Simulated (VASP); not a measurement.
# LaBi (Fm-3m) in VASP: further runs, part 2 of 2

VASP 6.6.1. Earlier steps stand in the parts before.

## 5. Single point, PBEsol

This run uses another cell than the first one, of 36.78 Å³/atom, 1.130 times its volume.

INCAR reads:

```
  ALGO = Normal
  EDIFF = 1E-7
  ENCUT = 520
  GGA = PS
  ISIF = 2
  ISMEAR = -1
  LASPH = True
  LCHARG = False
  LREAL = False
  LWAVE = False
  NBANDS = 20
  NELM = 100
  PREC = Accurate
  SIGMA = 0.05
```

KPOINTS reads:

```
k-points
0
Gamma
  8 8 8
```

POSCAR reads:

```
LaBi
1.0
    0.0000000000      3.3256957430      3.3256957430
    3.3256957430      0.0000000000      3.3256957430
    3.3256957430      3.3256957430      0.0000000000
La Bi
1 1
Direct
    0.0000000000      0.0000000000      0.0000000000
    0.5000000000      0.5000000000      0.5000000000
```

Potentials or basis: VASP PAW PBE potentials, release 64 (La, Bi_d).

On the command line:

```console
cat potpaw_PBE.64/La/POTCAR potpaw_PBE.64/Bi_d/POTCAR > POTCAR
mpirun -np 1 vasp_std > vasp.out
```

OUTCAR:

```text
EDIFF = 1E-7
   ENCUT = 520
   GGA = PS
   ISIF = 2
   ISMEAR = -1
   LASPH = True
   LREAL = False
   NELM = 100
   PREC = Accurate

 ion  position               nearest neighbor table
   1  0.000  0.000  0.000-   2 3.33   2 3.33   2 3.33   2 3.33   2 3.33   2 3.33
   2  0.500  0.500  0.500-   1 3.33   1 3.33   1 3.33   1 3.33   1 3.33   1 3.33

  LATTYP: Found a face centered cubic cell.
 ALAT       =     6.6513914860

  Lattice vectors:

 A1 = (   0.0000000000,   3.3256957430,   3.3256957430)
 A2 = (   3.3256957430,   0.0000000000,   3.3256957430)
 A3 = (   3.3256957430,   3.3256957430,   0.0000000000)

Analysis of symmetry for initial positions (statically):
=====================================================================
 Subroutine PRICEL returns:
 Original cell was already a primitive cell.

 Routine SETGRP: Setting up the symmetry group for a
 face centered cubic supercell.

 Subroutine GETGRP returns: Found 48 space group operations
 (whereof 48 operations were pure point group operations)
 out of a pool of 48 trial point group operations.

The static configuration has the point symmetry O_h .

[... 149 lines left out ...]
 number of electron      26.0000005 magnetization

 Free energy of the ion-electron system (eV)
  ---------------------------------------------------
  ext. energy  EPLUGINS =         0.00000000
  ---------------------------------------------------
  free energy    TOTEN  =       -11.75751778 eV

  energy without entropy =      -11.75485595  energy(sigma->0) =      -11.75618686

 E-fermi :   6.4064     XC(G=0):  -9.5512

 val. band max:        6.3711185515   @ k =   0.1250   0.1250   0.0000
 cond. band min:       6.6779268165   @ k =   0.0000   0.0000   0.0000
 fundamental gap:      0.3068082650
 Fermi energy:         6.4063886383

 k-point     1 :       0.0000    0.0000    0.0000
  band No.  band energies     occupation
      1     -26.3757      2.00000
      2     -15.1596      2.00000
      3     -15.1596      2.00000
      4     -15.1119      2.00000
      5     -15.1119      2.00000
      6     -15.1119      2.00000
[... 541 lines left out ...]
     19       8.4888      0.00000
     20       8.5132      0.00000

 [... further k-points ...]
[... 5 lines left out ...]
  --------------------------------------------------------------------------------------
  -------------------------------------------------------------------------------------
  Total       -0.9922327     -0.9922327     -0.9922327      0.0000000      0.0000000      0.0000000
  in kB      -21.6095933    -21.6095933    -21.6095933      0.0000000      0.0000000      0.0000000
  external PRESSURE =     -21.6095933 kB  Pullay stress =       0.0000000 kB

 VOLUME and BASIS-vectors are now :
 -----------------------------------------------------------------------------
  energy-cutoff  :      520.00
  volume of cell :       73.57
      direct lattice vectors                 reciprocal lattice vectors
     0.000000000  3.325695743  3.325695743    -0.150344481  0.150344481  0.150344481
     3.325695743  0.000000000  3.325695743     0.150344481 -0.150344481  0.150344481
     3.325695743  3.325695743  0.000000000     0.150344481  0.150344481 -0.150344481

 POSITION                                       TOTAL-FORCE (eV/Angst)
 -----------------------------------------------------------------------------------
      0.00000      0.00000      0.00000         0.000000      0.000000      0.000000
      3.32570      3.32570      3.32570         0.000000      0.000000      0.000000
 -----------------------------------------------------------------------------------
    total drift:                                0.000000      0.000000      0.000000

  FREE ENERGIE OF THE ION-ELECTRON SYSTEM (eV)
  ---------------------------------------------------
  free  energy   TOTEN  =       -11.7575177754 eV

  energy  without entropy=      -11.7548559475  energy(sigma->0) =      -11.75618686
```

stdout:

```text
POSCAR found type information on POSCAR LaBi
 POSCAR found :  2 types and       2 ions
 scaLAPACK will be used
 -----------------------------------------------------------------------------
|                                                                             |
|                                                                             |
|     You enforced a specific xc type in the INCAR file but a different       |
|     I HOPE YOU KNOW WHAT YOU ARE DOING!                                     |
|                                                                             |
 -----------------------------------------------------------------------------

 LDA part: xc-table for (Slater+PW92), standard interpolation
 POSCAR, INCAR and KPOINTS ok, starting setup
 FFT: planning ... GRIDC
 FFT: planning ... GRID_SOFT
 FFT: planning ... GRID
 WAVECAR not read
 entering main loop
```

Run time: 48 s. Hardware: 1 thread of Intel Xeon Platinum 8259CL at 2.50GHz (Skylake/Cascade Lake), shared host; peak memory 0.24 GiB.

Results:

```
Free energy            : -11.7575 eV
Pressure               : -2.2 GPa
Band gap on the k mesh : zero (band 13 reaches 6.68 eV, above the bottom of band 14 at 6.22 eV)
```

Caveat: the PAW data sets were made with another functional, which shifts forces and pressure a little; spin-orbit coupling is left out, which moves the levels of the heavy elements.

## 6. Single point, PBEsol

This run uses another cell than the first one, of 38.20 Å³/atom, 1.174 times its volume.

INCAR reads:

```
SYSTEM = LaBi
  PREC = Accurate
  ENCUT = 520
  EDIFF = 1E-7
  ISMEAR = -1
  SIGMA = 0.05
  LREAL = .FALSE.
  LASPH = .TRUE.
  NELM = 80
  ALGO = Normal
  ISIF = 2
  LWAVE = .FALSE.
  LCHARG = .FALSE.
  GGA = PS
  NBANDS = 20
```

KPOINTS reads:

```
Automatic mesh
0
G
  8 8 8
  0 0 0
```

POSCAR reads:

```
LaBi
1.0
    0.0000000000      3.3677976270      3.3677976270
    3.3677976270      0.0000000000      3.3677976270
    3.3677976270      3.3677976270      0.0000000000
La Bi
1 1
Direct
    0.0000000000      0.0000000000      0.0000000000
    0.5000000000      0.5000000000      0.5000000000
```

Potentials or basis: VASP PAW PBE potentials, release 64 (La, Bi_d).

On the command line:

```console
cat potpaw_PBE.64/La/POTCAR potpaw_PBE.64/Bi_d/POTCAR > POTCAR
mpirun -np 1 vasp_std > vasp.out
```

Run time: 45 s. Hardware: 1 thread of Intel Xeon Platinum 8259CL at 2.50GHz (Skylake/Cascade Lake), shared host; peak memory 0.24 GiB.

Results (log left out):

```
Free energy            : -11.7064 eV
Pressure               : -3.7 GPa
Band gap on the k mesh : zero (band 13 reaches 6.31 eV, above the bottom of band 14 at 5.93 eV)
```

Levels at points of the mesh, in eV from the Fermi level:
| k point | band 10 | band 11 | band 12 | band 13 | band 14 | band 15 | band 16 | band 17 |
| --- | --- | --- | --- | --- | --- | --- | --- | --- |
| (0.00, 0.00, 0.00) | -10.30 | 0.23 | 0.23 | 0.23 | 1.20 | 1.20 | 1.20 | 1.66 |
| (0.50, 0.00, 0.00) | -9.45 | -3.11 | -1.51 | -1.51 | 1.59 | 1.76 | 1.76 | 1.91 |
| (0.50, 0.50, 0.00) | -9.91 | -1.62 | -0.32 | -0.32 | -0.14 | 1.79 | 1.82 | 1.86 |

Caveat: the PAW data sets were made with another functional, which shifts forces and pressure a little; spin-orbit coupling is left out, which moves the levels of the heavy elements.

## 7. The runs side by side

```csv
cell,gap on the mesh (eV),pressure (GPa)
"a = 4.515 Å, angles 60.0°, 2 atoms",none,4.9
"a = 4.579 Å, angles 60.0°, 2 atoms",none,2.0
"a = 4.642 Å, angles 60.0°, 2 atoms",none,-0.3
"a = 4.703 Å, angles 60.0°, 2 atoms",none,-2.2
"a = 4.763 Å, angles 60.0°, 2 atoms",none,-3.7
```

Alike in all rows: task single point; level PBEsol; potentials or basis VASP PAW PBE potentials, release 64 (La, Bi_d); no spin polarisation; k mesh 8 × 8 × 8; cutoff (eV) 520; smearing fermi-dirac 0.05 eV.

Caveats: the PAW data sets were made with another functional, which shifts forces and pressure a little; spin-orbit coupling is left out, which moves the levels of the heavy elements.

Total energies depend on the potentials used, so only differences within one code and one set of settings carry meaning.
